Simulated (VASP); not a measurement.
# TiPd3 (Pm-3m) in VASP: single point with r2SCAN

Aim: the single point of TiPd3 with r2SCAN.

Everything below comes from runs of VASP 6.6.1. Logs are shortened: lines on timing, memory, paths and dates and some standing lists are left out, and cuts for length are marked.

## (1) The cell of the first run

The structure is cubic, space group Pm-3m (No. 221). The conventional cell has a = 3.843 Å, b = 3.843 Å, c = 3.843 Å, α = 90.00°, β = 90.00°, γ = 90.00°. Within 3.6 Å of Ti (site symmetry m-3m) lie 12 Pd at 2.72 Å. Pd (site symmetry 4/mmm) has 4 Ti at 2.72 Å and 8 Pd at 2.72 Å within 3.6 Å.

## (2) Single point, r2SCAN

The input, POSCAR:

```
TiPd3
1.0
    3.8427404900      0.0000000000      0.0000000000
    0.0000000000      3.8427404900      0.0000000000
    0.0000000000      0.0000000000      3.8427404900
Ti Pd
1 3
Direct
    0.0000000000      0.0000000000      0.0000000000
    0.0000000000      0.5000000000      0.5000000000
    0.5000000000      0.0000000000      0.5000000000
    0.5000000000      0.5000000000      0.0000000000
```

The input, INCAR.step1:

```
SYSTEM = TiPd3
PREC = Accurate
ENCUT = 690
ISMEAR = -1
SIGMA = 0.1
LREAL = .False.
LASPH = .True.
NELM = 120
NBANDS = 41
GGA = PE
ALGO = Normal
EDIFF = 1E-5
LWAVE = .True.
LCHARG = .False.
GGA_COMPAT = .False.
```

The input, INCAR.step2:

```
SYSTEM = TiPd3
PREC = Accurate
ENCUT = 690
EDIFF = 1E-6
ISMEAR = -1
SIGMA = 0.1
LREAL = .False.
LASPH = .True.
NELM = 120
ALGO = Normal
ISIF = 2
LWAVE = .False.
LCHARG = .False.
METAGGA = R2SCAN
LMIXTAU = .True.
NBANDS = 41
ISTART = 1
GGA_COMPAT = .False.
```

The input, KPOINTS:

```
regular mesh
0
Gamma
  9 9 9
  0 0 0
```

Potentials or basis: VASP PAW PBE potentials, release 64 (Ti_sv, Pd_sv_GW).

Started as:

```sh
> cat potpaw_PBE.64/Ti_sv/POTCAR potpaw_PBE.64/Pd_sv_GW/POTCAR > POTCAR
> cp INCAR.step1 INCAR
> mpirun -np 1 vasp_std > vasp.out
> cp INCAR.step2 INCAR
> mpirun -np 1 vasp_std > vasp.out
```

OUTCAR:

```text
SYSTEM = TiPd3
   PREC = Accurate
   ENCUT = 690
   EDIFF = 1E-6
   ISMEAR = -1
   LREAL = .False.
   LASPH = .True.
   NELM = 120
   ISIF = 2
   METAGGA = R2SCAN
   ISTART = 1

 ion  position               nearest neighbor table
   1  0.000  0.000  0.000-   2 2.72   3 2.72   4 2.72   2 2.72   3 2.72   2 2.72   4 2.72   2 2.72
                             3 2.72   4 2.72   3 2.72   4 2.72
   2  0.000  0.500  0.500-   1 2.72   1 2.72   1 2.72   1 2.72
   3  0.500  0.000  0.500-   1 2.72   1 2.72   1 2.72   1 2.72
   4  0.500  0.500  0.000-   1 2.72   1 2.72   1 2.72   1 2.72

  LATTYP: Found a simple cubic cell.
 ALAT       =     3.8427404900

  Lattice vectors:

 A1 = (   3.8427404900,   0.0000000000,   0.0000000000)
 A2 = (   0.0000000000,   3.8427404900,   0.0000000000)
 A3 = (   0.0000000000,   0.0000000000,   3.8427404900)

Analysis of symmetry for initial positions (statically):
=====================================================================
 Subroutine PRICEL returns:
 Original cell was already a primitive cell.

 Routine SETGRP: Setting up the symmetry group for a
 simple cubic supercell.

 Subroutine GETGRP returns: Found 48 space group operations
 (whereof 48 operations were pure point group operations)
 out of a pool of 48 trial point group operations.

The static configuration has the point symmetry O_h .

Analysis of symmetry for dynamics (positions and initial velocities):
=====================================================================
 Subroutine PRICEL returns:
 Original cell was already a primitive cell.

 Routine SETGRP: Setting up the symmetry group for a
 simple cubic supercell.

 Subroutine GETGRP returns: Found 48 space group operations
 (whereof 48 operations were pure point group operations)
 out of a pool of 48 trial point group operations.

The dynamic configuration has the point symmetry O_h .

 Subroutine INISYM returns: Found 48 space group operations
 (whereof 48 operations are pure point group operations),
 and found     1 'primitive' translations

----------------------------------------------------------------------------------------

                                     Primitive cell

  volume of cell :      56.7444

  direct lattice vectors                    reciprocal lattice vectors
     3.842740490  0.000000000  0.000000000     0.260230948  0.000000000  0.000000000
     0.000000000  3.842740490  0.000000000     0.000000000  0.260230948  0.000000000
     0.000000000  0.000000000  3.842740490     0.000000000  0.000000000  0.260230948

  length of vectors
     3.842740490  3.842740490  3.842740490     0.260230948  0.260230948  0.260230948

  position of ions in fractional coordinates (direct lattice)
     0.000000000  0.000000000  0.000000000
     0.000000000  0.500000000  0.500000000
     0.500000000  0.000000000  0.500000000
     0.500000000  0.500000000  0.000000000

  ion indices of the primitive-cell ions
   primitive index   ion index
                 1           1
                 2           2
                 3           3
                 4           4

----------------------------------------------------------------------------------------

 KPOINTS: regular mesh

Automatic generation of k-mesh.
 Grid dimensions read from file:
 generate k-points for:    9    9    9

 Generating k-lattice:

  Cartesian coordinates                     Fractional coordinates (reciprocal lattice)
     0.028914550  0.000000000  0.000000000     0.111111111  0.000000000  0.000000000
     0.000000000  0.028914550  0.000000000     0.000000000  0.111111111  0.000000000
     0.000000000  0.000000000  0.028914550     0.000000000  0.000000000  0.111111111

  Length of vectors
     0.028914550  0.028914550  0.028914550

  Shift w.r.t. Gamma in fractional coordinates (k-lattice)
     0.000000000  0.000000000  0.000000000

 Subroutine IBZKPT returns following result:
 ===========================================

 Found     35 irreducible k-points:

 Following reciprocal coordinates:
            Coordinates               Weight
  0.000000  0.000000  0.000000      1.000000
  0.111111  0.000000  0.000000      6.000000
  0.222222  0.000000  0.000000      6.000000
  0.333333  0.000000  0.000000      6.000000
  0.444444  0.000000  0.000000      6.000000
  0.111111  0.111111  0.000000     12.000000
[... 16 lines left out ...]
  0.333333  0.333333  0.111111     24.000000
  0.444444  0.333333  0.111111     48.000000
 [... further k-points ...]
   k-points           NKPTS =     35   k-points in BZ     NKDIM =     35   number of bands    NBANDS=     41
   number of dos      NEDOS =    301   number of ions     NIONS =      4
   total plane-waves  NPLWV =  46656
   dimension x,y,z NGX =    36 NGY =   36 NGZ =   36
   dimension x,y,z NGXF=    72 NGYF=   72 NGZF=   72
   ions per type =               1   3
   NGX,Y,Z   is equivalent  to a cutoff of  15.57, 15.57, 15.57 a.u.
   NGXF,Y,Z  is equivalent  to a cutoff of  31.15, 31.15, 31.15 a.u.
 SYSTEM =  TiPd3
   PREC   = accura    normal or accurate (medium, high low for compatibility)
   ISTART =      1    job   : 0-new  1-cont  2-samecut
   ICHARG =      0    charge: 1-file 2-atom 10-const
   ISPIN  =      1    spin polarized calculation?
   LNONCOLLINEAR =      F non collinear calculations
   LSORBIT =      F    spin-orbit coupling
   LASPH  =      T    aspherical Exc in radial PAW
   ENCUT  =  690.0 eV  50.71 Ry    7.12 a.u.   8.23  8.23  8.23*2*pi/ulx,y,z
   NELM   =    120;   NELMIN=  2; NELMDL=  0     # of ELM steps
   EDIFF  = 0.1E-05   stopping-criterion for ELM
   LREAL  =      F    real-space projection
   EDIFFG = 0.1E-04   stopping-criterion for IOM
   NSW    =      0    number of steps for IOM
   IBRION =     -1    ionic relax: 0-MD 1-quasi-New 2-CG
   NFREE  =      0    steps in history (QN), initial steepest desc. (CG)
   ISIF   =      2    stress and relaxation
   ISYM   =      2    0-nonsym 1-usesym 2-fastsym
   POTIM  = 0.5000    time-step for ionic-motion
   TEBEG  =    0.0;   TEEND  =   0.0 temperature during run
   PSTRESS=    0.0 pullay stress
   NELECT =      66.0000    total number of electrons
   NUPDOWN=      -1.0000    fix difference up-down
   EMIN   =  10.00;   EMAX   =-10.00  energy-range for DOS
   EFERMI =   0.00;   METHOD = LEGACY
   ISMEAR =    -1;   SIGMA  =   0.10  broadening in eV -4-tet -1-fermi 0-gaus
   EFERMI_NEDOS =   21; number of points for ismear=-14 and -15
   IALGO  =     38    algorithm
   IMIX   =      4    mixing-type and parameters
     AMIX     =   0.40;   BMIX     =  1.00
     AMIX_MAG =   1.60;   BMIX_MAG =  1.00
  volume/ion in A,a.u.               =      14.19        95.73
  Fermi-wavevector in a.u.,A,eV,Ry     =   1.721664  3.253473 40.329399  2.964127
  Thomas-Fermi vector in A             =   2.797874
   LORBIT       =      0    0 simple, 1 ext, 2 COOP (PROOUT), +10 PAW based schemes
   METAGGA = R2SCAN    functional components
   LHFCALC =     F    Hartree Fock is set to
   AEXX    =    0.0000 exact exchange contribution
   IVDW    =     0    specifies the selected vdW correction
   LEPSILON=     F    determine dielectric tensor
   LRPA    =     F    only Hartree local field effects (RPA)
 non-spin polarized calculation
  energy-cutoff  :      690.00
  volume of cell :       56.74
 maximum number of plane-waves:      2353
 NGX is ok and might be reduce to    36
   NGX = 17   NGY = 17   NGZ = 17

 number of electron      66.0000017 magnetization

 Free energy of the ion-electron system (eV)
  ---------------------------------------------------
  ext. energy  EPLUGINS =         0.00000000
  ---------------------------------------------------
  free energy    TOTEN  =       -79.98868149 eV

  energy without entropy =      -79.94397803  energy(sigma->0) =      -79.96632976

 E-fermi :  10.2866     XC(G=0): -14.5330

 val. band max:       10.2732516383   @ k =   0.4444   0.0000   0.0000
 cond. band min:      10.4000965922   @ k =   0.4444   0.1111   0.0000
 fundamental gap:      0.1268449540
 Fermi energy:        10.2865821226

 k-point     1 :       0.0000    0.0000    0.0000
  band No.  band energies     occupation
      1     -77.3167      2.00000
      2     -77.2459      2.00000
      3     -77.2459      2.00000
      4     -50.2575      2.00000
      5     -42.3498      2.00000
      6     -42.3498      2.00000
[... 33 lines left out ...]
     40      12.9856      0.00000
     41      21.0072      0.00000

 k-point     2 :       0.1111    0.0000    0.0000
  band No.  band energies     occupation
      1     -77.3148      2.00000
      2     -77.2478      2.00000
      3     -77.2459      2.00000
      4     -50.2576      2.00000
      5     -42.3441      2.00000
      6     -42.3441      2.00000
[... 33 lines left out ...]
     40      13.8692      0.00000
     41      20.9589      0.00000

 k-point     3 :       0.2222    0.0000    0.0000
  band No.  band energies     occupation
      1     -77.3095      2.00000
      2     -77.2531      2.00000
      3     -77.2458      2.00000
      4     -50.2580      2.00000
      5     -42.3285      2.00000
      6     -42.3285      2.00000
[... 33 lines left out ...]
     40      15.2656      0.00000
     41      20.8171      0.00000

 k-point     4 :       0.3333    0.0000    0.0000
  band No.  band energies     occupation
      1     -77.3017      2.00000
      2     -77.2608      2.00000
      3     -77.2458      2.00000
      4     -50.2584      2.00000
      5     -42.3071      2.00000
      6     -42.3071      2.00000
[... 825 lines left out ...]
     40      16.5406      0.00000
     41      18.3585      0.00000

 k-point    23 :       0.3333    0.3333    0.1111
  band No.  band energies     occupation
      1     -77.2883      2.00000
      2     -77.2635      2.00000
      3     -77.2563      2.00000
      4     -50.2579      2.00000
      5     -42.3438      2.00000
      6     -42.2992      2.00000
[... 33 lines left out ...]
     40      16.1520      0.00000
     41      18.2762      0.00000

 k-point    24 :       0.4444    0.3333    0.1111
  band No.  band energies     occupation
      1     -77.2818      2.00000
      2     -77.2681      2.00000
      3     -77.2580      2.00000
      4     -50.2578      2.00000
      5     -42.3475      2.00000
      6     -42.2961      2.00000
[... 33 lines left out ...]
     40      15.1157      0.00000
     41      19.1671      0.00000

 [... further k-points ...]
[... 5 lines left out ...]
  --------------------------------------------------------------------------------------
  -------------------------------------------------------------------------------------
  Total        3.1710806      3.1710806      3.1710806     -0.0000000     -0.0000000     -0.0000000
  in kB       89.5353839     89.5353839     89.5353839     -0.0000000     -0.0000000     -0.0000000
  external PRESSURE =      89.5353839 kB  Pullay stress =       0.0000000 kB

 VOLUME and BASIS-vectors are now :
 -----------------------------------------------------------------------------
  energy-cutoff  :      690.00
  volume of cell :       56.74
      direct lattice vectors                 reciprocal lattice vectors
     3.842740490  0.000000000  0.000000000     0.260230948  0.000000000  0.000000000
     0.000000000  3.842740490  0.000000000     0.000000000  0.260230948  0.000000000
     0.000000000  0.000000000  3.842740490     0.000000000  0.000000000  0.260230948

 POSITION                                       TOTAL-FORCE (eV/Angst)
 -----------------------------------------------------------------------------------
      0.00000      0.00000      0.00000         0.000000      0.000000      0.000000
      0.00000      1.92137      1.92137         0.000000      0.000000      0.000000
      1.92137      0.00000      1.92137         0.000000      0.000000      0.000000
      1.92137      1.92137      0.00000         0.000000      0.000000      0.000000
 -----------------------------------------------------------------------------------
    total drift:                                0.000000      0.000000      0.000000

  FREE ENERGIE OF THE ION-ELECTRON SYSTEM (eV)
  ---------------------------------------------------
  free  energy   TOTEN  =       -79.9886814895 eV

  energy  without entropy=      -79.9439780298  energy(sigma->0) =      -79.96632976
```

Wall time 3.9 min (1 thread of Intel Xeon 6975P-C (Granite Rapids), shared host); peak memory 0.31 GiB.

What came out:

```yaml
Free_energy: -79.9887 eV
Pressure: 9.0 GPa
Band_gap_on_the_k_mesh: zero (bands 33 and 34 overlap by 1.37 eV)
```

Caveat: the cell stands under pressure; the PAW data sets were made with another functional, which shifts forces and pressure a little.

The gap in the log of VASP goes by the Fermi energy; the results here count the filled bands.